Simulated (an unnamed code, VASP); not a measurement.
# Cross-check of CuAs2O4 (Trippkeite) between VASP and the unnamed code, part 2 of 2

Wanted: the spread between two codes on one cell, functional and k mesh. The cell is taken from a series of runs on this material, whose earlier steps may have relaxed, scaled, displaced or heated it; both programs get it as it stands.

VASP 6.6.1 and the unnamed code.

So far: The starting structure; the unnamed code: single point, PBEsol, DFT+U.

**3. VASP: single point, PBEsol, DFT+U**

Level of this step: PBEsol, DFT+U (Cu d 6 eV), spin-polarised from a ferrimagnetic start; plane waves and PAW (Cu, As, O) (VASP).

The same cell, functional, mesh and smearing now go to VASP, with its own data sets.

Lines of VASP's logs that name or quote its potential files are left out.

The input, INCAR:

```
SYSTEM = CuAs2O4
PREC = Accurate
ENCUT = 520
EDIFF = 1E-06
NELM = 200
ISMEAR = -1
SIGMA = 0.02
LREAL = .FALSE.
ALGO = Normal
GGA = PS
NBANDS = 112
ISPIN = 2
MAGMOM = 0.67 0.67 0.67 -0.67 -0 0 -0 0 0 -0 0 -0 0.01 -0.01 0.01 -0.01 0.01 0.01 0.01 0.01 0.13 0 0.13 0 0 0.13 0 0.13
LDAU = .TRUE.
LDAUTYPE = 2
LDAUL = 2 -1 -1
LDAUU = 6 0 0
LDAUJ = 0 0 0
LDAUPRINT = 1
LASPH = .TRUE.
LMAXMIX = 4
LORBIT = 11
LWAVE = .FALSE.
LCHARG = .FALSE.
ISIF = 2
GGA_COMPAT = .FALSE.
KPAR = 4
```

The input, POSCAR:

```
CuAs2O4
1.0
    8.5920000000      0.0000000000      0.0000000000
    0.0000000000      8.5920000000      0.0000000000
    0.0000000000      0.0000000000      5.5730000000
Cu As O
4 8 16
Direct
    0.0000000000      0.5000000000      0.2500000000
    0.5000000000      0.0000000000      0.7500000000
    0.0000000000      0.5000000000      0.7500000000
    0.5000000000      0.0000000000      0.2500000000
    0.2008000000      0.1613000000      0.0000000000
    0.8387000000      0.2008000000      0.5000000000
    0.7992000000      0.8387000000      0.0000000000
    0.1613000000      0.7992000000      0.5000000000
    0.7008000000      0.3387000000      0.0000000000
    0.3387000000      0.2992000000      0.5000000000
    0.2992000000      0.6613000000      0.0000000000
    0.6613000000      0.7008000000      0.5000000000
    0.7034000000      0.2034000000      0.2500000000
    0.7966000000      0.7034000000      0.7500000000
    0.2966000000      0.7966000000      0.2500000000
    0.2034000000      0.2966000000      0.7500000000
    0.2966000000      0.7966000000      0.7500000000
    0.2034000000      0.2966000000      0.2500000000
    0.7034000000      0.2034000000      0.7500000000
    0.7966000000      0.7034000000      0.2500000000
    0.0971000000      0.6246000000      0.0000000000
    0.3754000000      0.0971000000      0.5000000000
    0.9029000000      0.3754000000      0.0000000000
    0.6246000000      0.9029000000      0.5000000000
    0.5971000000      0.8754000000      0.0000000000
    0.8754000000      0.4029000000      0.5000000000
    0.4029000000      0.1246000000      0.0000000000
    0.1246000000      0.5971000000      0.5000000000
```

The input, KPOINTS:

```
Automatic mesh
0
Gamma
4 4 6
0 0 0
```

PAW data sets: Cu, As and O (PBE family, release 64).

Launch:

```
$ mpirun -np 4 vasp_std
```

Numbers of over 12 decimals in the logs are rounded to 6 here.

The log of the run:

```text
[banner, memory and clock lines left out]
running    4 mpi-ranks, on    1 nodes
 distrk:  each k-point on    1 cores,    4 groups
 distr:  one band on    1 cores,    1 groups

 POSCAR found type information on POSCAR CuAsO
 POSCAR found :  3 types and      28 ions
|                                                                             |
|               ----> ADVICE to this user running VASP <----                  |
|                                                                             |
|     You have a (more or less) 'large supercell' and for larger cells it     |
|     might be more efficient to use real-space projection operators.         |
|     Therefore, try LREAL= Auto in the INCAR file.                           |
|     Mind: For very accurate calculation, you might also keep the            |
|     reciprocal projection scheme (i.e. LREAL=.FALSE.).                      |
|                                                                             |

|                                                                             |
|               ----> ADVICE to this user running VASP <----                  |
|                                                                             |
|     You enforced a specific xc type in the INCAR file but a different       |
|     [... a line on the potential file left out ...]
|     I HOPE YOU KNOW WHAT YOU ARE DOING!                                     |
|                                                                             |

 LDA part: xc-table for (Slater+PW92), standard interpolation
 POSCAR, INCAR and KPOINTS ok, starting setup
 FFT: planning ... GRIDC
 FFT: planning ... GRID_SOFT
 FFT: planning ... GRID
 WAVECAR not read
 entering main loop
       N       E                     dE             d eps       ncg     rms          rms(c)
DAV:   1     0.235629327987E+04    0.23563E+04   -0.77068E+04 12544   0.173E+03
DAV:   2     0.314438601138E+03   -0.20419E+04   -0.19103E+04 13880   0.475E+02
DAV:   3    -0.130943226037E+03   -0.44538E+03   -0.41994E+03 13896   0.231E+02
DAV:   4    -0.183804565322E+03   -0.52861E+02   -0.52063E+02 19072   0.837E+01
DAV:   5    -0.185372684843E+03   -0.15681E+01   -0.15592E+01 19552   0.176E+01    0.357E+01
DAV:   6    -0.160942979460E+03    0.24430E+02   -0.13817E+02 20992   0.122E+02    0.156E+01
DAV:   7    -0.164344768842E+03   -0.34018E+01   -0.26945E+01 19672   0.520E+01    0.940E+00
DAV:   8    -0.164476522505E+03   -0.13175E+00   -0.83343E+00 20752   0.445E+01    0.693E+00
DAV:   9    -0.164242066494E+03    0.23446E+00   -0.25898E+00 20056   0.282E+01    0.282E+00
DAV:  10    -0.164197640946E+03    0.44426E-01   -0.82158E-01 21272   0.873E+00    0.573E-01
DAV:  11    -0.164212339178E+03   -0.14698E-01   -0.13356E-01 18408   0.220E+00    0.457E-01
DAV:  12    -0.164215095840E+03   -0.27567E-02   -0.15685E-02 20144   0.138E+00    0.258E-01
DAV:  13    -0.164215351854E+03   -0.25601E-03   -0.36077E-03 18736   0.602E-01    0.137E-01
DAV:  14    -0.164215395040E+03   -0.43187E-04   -0.12493E-03 19728   0.214E-01    0.686E-02
DAV:  15    -0.164215517090E+03   -0.12205E-03   -0.30946E-04 18416   0.149E-01    0.296E-02
DAV:  16    -0.164215526549E+03   -0.94588E-05   -0.58040E-05 19152   0.490E-02    0.129E-02
DAV:  17    -0.164215529106E+03   -0.25566E-05   -0.17405E-05 20272   0.444E-02    0.633E-03
DAV:  18    -0.164215529974E+03   -0.86799E-06   -0.34576E-06 12032   0.110E-02
   1 F= -.16421553E+03 E0= -.16421553E+03  d E =-.143443E-11  mag=     2.0000
```

From OUTCAR (step 3):

```text
ion  position               nearest neighbor table
   1  0.000  0.500  0.250-  21 1.95  23 1.95  26 1.95  28 1.95   3 2.79   3 2.79
   2  0.500  0.000  0.750-  22 1.95  24 1.95  25 1.95  27 1.95   4 2.79   4 2.79
   3  0.000  0.500  0.750-  21 1.95  23 1.95  26 1.95  28 1.95   1 2.79   1 2.79
   4  0.500  0.000  0.250-  22 1.95  24 1.95  25 1.95  27 1.95   2 2.79   2 2.79
   5  0.201  0.161  0.000-  27 1.76  18 1.81  16 1.81
   6  0.839  0.201  0.500-  26 1.76  19 1.81  13 1.81
   7  0.799  0.839  0.000-  25 1.76  20 1.81  14 1.81
   8  0.161  0.799  0.500-  28 1.76  17 1.81  15 1.81
   9  0.701  0.339  0.000-  23 1.76  19 1.81  13 1.81
  10  0.339  0.299  0.500-  22 1.76  18 1.81  16 1.81
  11  0.299  0.661  0.000-  21 1.76  17 1.81  15 1.81
  12  0.661  0.701  0.500-  24 1.76  20 1.81  14 1.81
  13  0.703  0.203  0.250-   6 1.81   9 1.81
  14  0.797  0.703  0.750-   7 1.81  12 1.81
  15  0.297  0.797  0.250-   8 1.81  11 1.81
  16  0.203  0.297  0.750-   5 1.81  10 1.81
  17  0.297  0.797  0.750-   8 1.81  11 1.81
  18  0.203  0.297  0.250-   5 1.81  10 1.81
  19  0.703  0.203  0.750-   6 1.81   9 1.81
  20  0.797  0.703  0.250-   7 1.81  12 1.81
  21  0.097  0.625  0.000-  11 1.76   3 1.95   1 1.95
  22  0.375  0.097  0.500-  10 1.76   4 1.95   2 1.95
  23  0.903  0.375  0.000-   9 1.76   3 1.95   1 1.95
  24  0.625  0.903  0.500-  12 1.76   4 1.95   2 1.95
  25  0.597  0.875  0.000-   7 1.76   4 1.95   2 1.95
  26  0.875  0.403  0.500-   6 1.76   3 1.95   1 1.95
  27  0.403  0.125  0.000-   5 1.76   4 1.95   2 1.95
  28  0.125  0.597  0.500-   8 1.76   3 1.95   1 1.95

  LATTYP: Found a simple tetragonal cell.
 ALAT       =     8.5920000000
 C/A-ratio  =     0.6486266294

 Subroutine GETGRP returns: Found 16 space group operations
 (whereof  4 operations were pure point group operations)

The static configuration has the point symmetry C_2h.
 The point group associated with its full space group is D_4h.

 Found     28 irreducible k-points:

   k-points           NKPTS =     28   k-points in BZ     NKDIM =     28   number of bands    NBANDS=    112

   dimension x,y,z NGX =    64 NGY =   64 NGZ =   42
   dimension x,y,z NGXF=   128 NGYF=  128 NGZF=   84

   ENCUT  =  520.0 eV  38.22 Ry    6.18 a.u.  15.98 15.98 10.36*2*pi/ulx,y,z

   NELECT =     180.0000    total number of electrons

 k-points in reciprocal lattice and weights: Automatic mesh
   0.00000000  0.00000000  0.00000000       0.010
   0.25000000  0.00000000  0.00000000       0.042
   0.50000000  0.00000000  0.00000000       0.021
   0.25000000  0.25000000  0.00000000       0.021
  -0.25000000  0.25000000  0.00000000       0.021
   0.50000000  0.25000000  0.00000000       0.042
   0.50000000  0.50000000  0.00000000       0.010
   0.00000000  0.00000000  0.16666667       0.021
   0.25000000  0.00000000  0.16666667       0.083
[...]
0.50000000  0.25000000  0.50000000       0.042
   0.50000000  0.50000000  0.50000000       0.010

atom =   1  type =  1  l = 2

 onsite density matrix

spin component  1

  0.9837  0.0000  0.0019  0.0000  0.0000
  0.0000  1.0045  0.0000  0.0299  0.0000
  0.0019  0.0000  0.9824  0.0000  0.0000
  0.0000  0.0299  0.0000  1.0045  0.0000
  0.0000  0.0000  0.0000  0.0000  0.9763

spin component  2

  0.9811  0.0000  0.0008  0.0000  0.0000
  0.0000  0.6451  0.0000 -0.3278  0.0000
  0.0008  0.0000  0.9810  0.0000  0.0000
  0.0000 -0.3278  0.0000  0.6451  0.0000
  0.0000  0.0000  0.0000  0.0000  0.9748

 occupancies and eigenvectors

  o =  0.3173  v =  0.0000  0.0000  0.0000  0.0000  0.0000 -0.0000  0.7071  0.0000  0.7071 -0.0000      0.0000  0.0000  0.0000  0.0000  0.0000  0.0000  0.0000  0.0000  0.0000  0.0000
  o =  0.9729  v =  0.0000  0.0000  0.0000  0.0000  0.0000 -0.0000  0.7071  0.0000 -0.7071 -0.0000      0.0000  0.0000  0.0000  0.0000  0.0000  0.0000  0.0000  0.0000  0.0000  0.0000
  o =  0.9747  v =  0.0000 -0.7071  0.0000  0.7071 -0.0000  0.0000  0.0000  0.0000  0.0000  0.0000      0.0000  0.0000  0.0000  0.0000  0.0000  0.0000  0.0000  0.0000  0.0000  0.0000
[...]
band No.  band energies     occupation
    ...
     87       1.6864      1.00000
     88       1.7430      1.00000
     89       1.7784      1.00000
     90       1.9648      1.00000
     91       2.0905      1.00000
     92       4.3212      0.00000
     93       5.3168      0.00000
     94       5.5108      0.00000
     95       5.5503      0.00000
     96       5.6795      0.00000
    ...

 k-point     6 :       0.5000    0.2500    0.0000
  band No.  band energies     occupation
    ...
     87       1.6675      1.00000
     88       1.6848      1.00000
     89       1.7433      1.00000
     90       2.0657      1.00000
     91       2.0933      1.00000
     92       4.3227      0.00000
     93       5.4527      0.00000
     94       5.4552      0.00000
     95       5.6539      0.00000
     96       5.6583      0.00000
    ...

 spin component 2
 k-point     1 :       0.0000    0.0000    0.0000
  band No.  band energies     occupation
    ...
     85       1.4352      1.00000
     86       1.7898      1.00000
     87       1.8688      1.00000
     88       1.9726      1.00000
     89       1.9756      1.00000
     90       4.2558      0.00000
     91       4.3275      0.00000
     92       4.4299      0.00000
     93       5.1819      0.00000
     94       5.5104      0.00000
    ...

 k-point     2 :       0.2500    0.0000    0.0000
  band No.  band energies     occupation
    ...
     85       1.4280      1.00000
     86       1.7953      1.00000
     87       1.8247      1.00000
     88       1.9733      1.00000
     89       2.0162      1.00000
     90       4.2472      0.00000
     91       4.3236      0.00000
     92       4.4300      0.00000
     93       5.2537      0.00000
     94       5.4621      0.00000
    ...

 k-point     3 :       0.5000    0.0000    0.0000
  band No.  band energies     occupation
    ...
     85       1.4221      1.00000
     86       1.7924      1.00000
     87       1.7983      1.00000
     88       1.9928      1.00000
     89       2.0270      1.00000
     90       4.2392      0.00000
     91       4.3200      0.00000
     92       4.4300      0.00000
     93       5.3844      0.00000
     94       5.3874      0.00000
    ...

 k-point     4 :       0.2500    0.2500    0.0000
  band No.  band energies     occupation
    ...
     85       1.4334      1.00000
     86       1.6980      1.00000
     87       1.7961      1.00000
     88       1.9838      1.00000
     89       2.1170      1.00000
     90       4.2415      0.00000
     91       4.3253      0.00000
     92       4.4302      0.00000
     93       5.3274      0.00000
     94       5.5224      0.00000
    ...

 k-point     5 :      -0.2500    0.2500    0.0000
  band No.  band energies     occupation
    ...
     85       1.4255      1.00000
     86       1.6877      1.00000
     87       1.7986      1.00000
     88       2.0191      1.00000
     89       2.0940      1.00000
     90       4.2507      0.00000
     91       4.3213      0.00000
     92       4.4301      0.00000
     93       5.3285      0.00000
     94       5.5220      0.00000
    ...

  Total        4.8677829      4.8677829      4.4471971     -0.0226850      0.0000000      0.0000000
  in kB       18.9567642     18.9567642     17.3188632     -0.0883427      0.0000000      0.0000000
  external PRESSURE =      18.4107972 kB  Pullay stress =       0.0000000 kB

  energy-cutoff  :      520.00
  volume of cell :      411.41
      direct lattice vectors                 reciprocal lattice vectors
     8.592000000  0.000000000  0.000000000     0.116387337  0.000000000  0.000000000
     0.000000000  8.592000000  0.000000000     0.000000000  0.116387337  0.000000000
     0.000000000  0.000000000  5.573000000     0.000000000  0.000000000  0.179436569

 POSITION                                       TOTAL-FORCE (eV/Angst)
 -----------------------------------------------------------------------------------
      0.00000      4.29600      1.39325         0.000000      0.000000     -0.000000
      4.29600      0.00000      4.17975         0.000000      0.000000     -0.000000
      0.00000      4.29600      4.17975         0.000000      0.000000     -0.000000
      4.29600      0.00000      1.39325         0.000000      0.000000     -0.000000
      1.72527      1.38589      0.00000        -0.551887     -0.724198     -0.000223
      7.20611      1.72527      2.78650         0.733924     -0.545987     -0.000166
      6.86673      7.20611      0.00000         0.551887      0.724198     -0.000223
      1.38589      6.86673      2.78650        -0.733924      0.545987     -0.000166
      6.02127      2.91011      0.00000        -0.545987      0.733924      0.000166
      2.91011      2.57073      2.78650         0.724198      0.551887      0.000223
      2.57073      5.68189      0.00000         0.545987     -0.733924      0.000166
      5.68189      6.02127      2.78650        -0.724198     -0.551887      0.000223
      6.04361      1.74761      1.39325        -0.500173     -0.500173     -0.000000
      6.84439      6.04361      4.17975         0.501877     -0.501877     -0.000000
      2.54839      6.84439      1.39325         0.500173      0.500173     -0.000000
      1.74761      2.54839      4.17975        -0.501877      0.501877     -0.000000
      2.54839      6.84439      4.17975         0.500589      0.500589     -0.000000
      1.74761      2.54839      1.39325        -0.502380      0.502380     -0.000000
      6.04361      1.74761      4.17975        -0.500589     -0.500589     -0.000000
      6.84439      6.04361      1.39325         0.502380     -0.502380     -0.000000
      0.83428      5.36656      0.00000        -0.823273     -0.427567     -0.000056
      3.22544      0.83428      2.78650         0.454761     -0.831998     -0.000024
      7.75772      3.22544      0.00000         0.823273      0.427567     -0.000056
      5.36656      7.75772      2.78650        -0.454761      0.831998     -0.000024
      5.13028      7.52144      0.00000        -0.831998      0.454761      0.000024
      7.52144      3.46172      2.78650         0.427567      0.823273      0.000056
      3.46172      1.07056      0.00000         0.831998     -0.454761      0.000024
      1.07056      5.13028      2.78650        -0.427567     -0.823273      0.000056
 -----------------------------------------------------------------------------------
    total drift:                               -0.000000      0.000000     -0.000000

  FREE ENERGIE OF THE ION-ELECTRON SYSTEM (eV)
  ---------------------------------------------------
  free  energy   TOTEN  =      -164.2155299735 eV

  energy  without entropy=     -164.2155299735  energy(sigma->0) =     -164.21552997

 total charge
# of ion       s       p       d       tot
------------------------------------------
    1        0.354   0.404   9.157   9.915
    2        0.355   0.404   9.156   9.914
    3        0.354   0.404   9.156   9.915
    4        0.355   0.404   9.155   9.914
    5        1.296   1.230   0.197   2.723
    6        1.296   1.230   0.197   2.723
    7        1.296   1.230   0.197   2.723
    8        1.296   1.230   0.197   2.723
    9        1.296   1.230   0.197   2.723
   10        1.296   1.230   0.197   2.723
   11        1.296   1.230   0.197   2.723
   12        1.296   1.230   0.197   2.723
   13        1.572   3.474   0.000   5.046
   14        1.572   3.474   0.000   5.046
   15        1.572   3.474   0.000   5.046
   16        1.572   3.474   0.000   5.046
   17        1.572   3.474   0.000   5.046
   18        1.572   3.474   0.000   5.046
   19        1.572   3.474   0.000   5.046
   20        1.572   3.474   0.000   5.046
   21        1.561   3.479   0.000   5.040
   22        1.561   3.479   0.000   5.040
   23        1.561   3.479   0.000   5.040
   24        1.561   3.479   0.000   5.040
   25        1.561   3.479   0.000   5.040
   26        1.561   3.479   0.000   5.040
   27        1.561   3.479   0.000   5.040
   28        1.561   3.479   0.000   5.040
--------------------------------------------------
tot         36.848  67.078  38.201 142.127

 magnetization (x)
# of ion       s       p       d       tot
------------------------------------------
    1       -0.003  -0.001   0.724   0.720
    2       -0.001  -0.000   0.726   0.726
    3       -0.003  -0.002   0.723   0.719
    4        0.001   0.000  -0.726  -0.725
    5        0.000  -0.000  -0.000  -0.000
    6        0.000   0.001   0.001   0.002
    7        0.000  -0.000  -0.000  -0.000
    8        0.000   0.001   0.001   0.002
    9        0.000   0.001   0.001   0.002
   10        0.000  -0.000  -0.000  -0.000
   11        0.000   0.001   0.001   0.002
   12        0.000  -0.000  -0.000  -0.000
   13        0.000   0.011   0.000   0.012
   14       -0.000  -0.008   0.000  -0.009
   15        0.000   0.011   0.000   0.012
   16       -0.000  -0.008   0.000  -0.009
   17       -0.000   0.011   0.000   0.011
   18        0.000   0.008   0.000   0.008
   19       -0.000   0.011   0.000   0.011
   20        0.000   0.008   0.000   0.008
   21        0.008   0.103   0.000   0.111
   22       -0.000   0.000   0.000   0.000
   23        0.008   0.103   0.000   0.111
   24       -0.000   0.000   0.000   0.000
   25       -0.000   0.000   0.000   0.000
   26        0.008   0.103   0.000   0.111
   27       -0.000   0.000   0.000   0.000
   28        0.008   0.103   0.000   0.111
--------------------------------------------------
tot          0.028   0.455   1.454   1.937

[... 1 further part left out ...]
```

The magnetic state follows from one typed start and may not be the lowest.

**4. Comparison**

Known differences besides the potentials themselves: VASP starts from the moments at which the unnamed code ended; U acts on the PAW sphere in VASP and on atomic orbitals in the unnamed code, so only states and trends compare; the data sets hold 292 valence electrons in the unnamed code (on its default PAW (the set named soft_2) files) and 180 in VASP; the cutoff is 420 eV in the unnamed code and 520 eV in VASP; the unnamed code makes its cores anew for this functional, VASP keeps those of its PBE data sets; site moments are counted in spheres of each program's own size. Total energies have different zeros and are not compared.

Both answers:

```
          quantity  unnamed  VASP  difference
 total moment (μB)    2.00   2.00        0.00
moment on Cu2 (μB)    0.67   0.73       -0.05
moment on Cu4 (μB)   -0.67  -0.72       +0.05
moment on Cu1 (μB)    0.67   0.72       -0.05
moment on Cu3 (μB)    0.67   0.72       -0.05
moment on O26 (μB)    0.13   0.11       +0.02
moment on O28 (μB)    0.13   0.11       +0.02
moment on O21 (μB)    0.13   0.11       +0.02
moment on O23 (μB)    0.13   0.11       +0.02
```

**5. Outcome**

```json
{"difference in total moment (single point, PBEsol, DFT+U)": "0 μB"}
```

**Reading.** The difference in total moment is 0 μB (single point, PBEsol, DFT+U). The data sets hold unlike numbers of valence electrons (292 in the unnamed code and 180 in VASP), so part of the differences may come from the potentials. How closely two codes agree says nothing of how well the functional describes the real material.

[Lines on the potential files, build, host, timing and source positions are cut from VASP's logs without a mark.]

[Logs are printed without paths, hosts, clocks, repeated set-up lines and the standing remarks that a program may print on its own settings, such as how far it seeks lower states.]

[Hosts, paths, dates, database ids (printed as entryN), source tags and the programs' standing remarks are cut or masked in the printed files.]

[VASP runs that did not converge can be left out without a line of their own.]
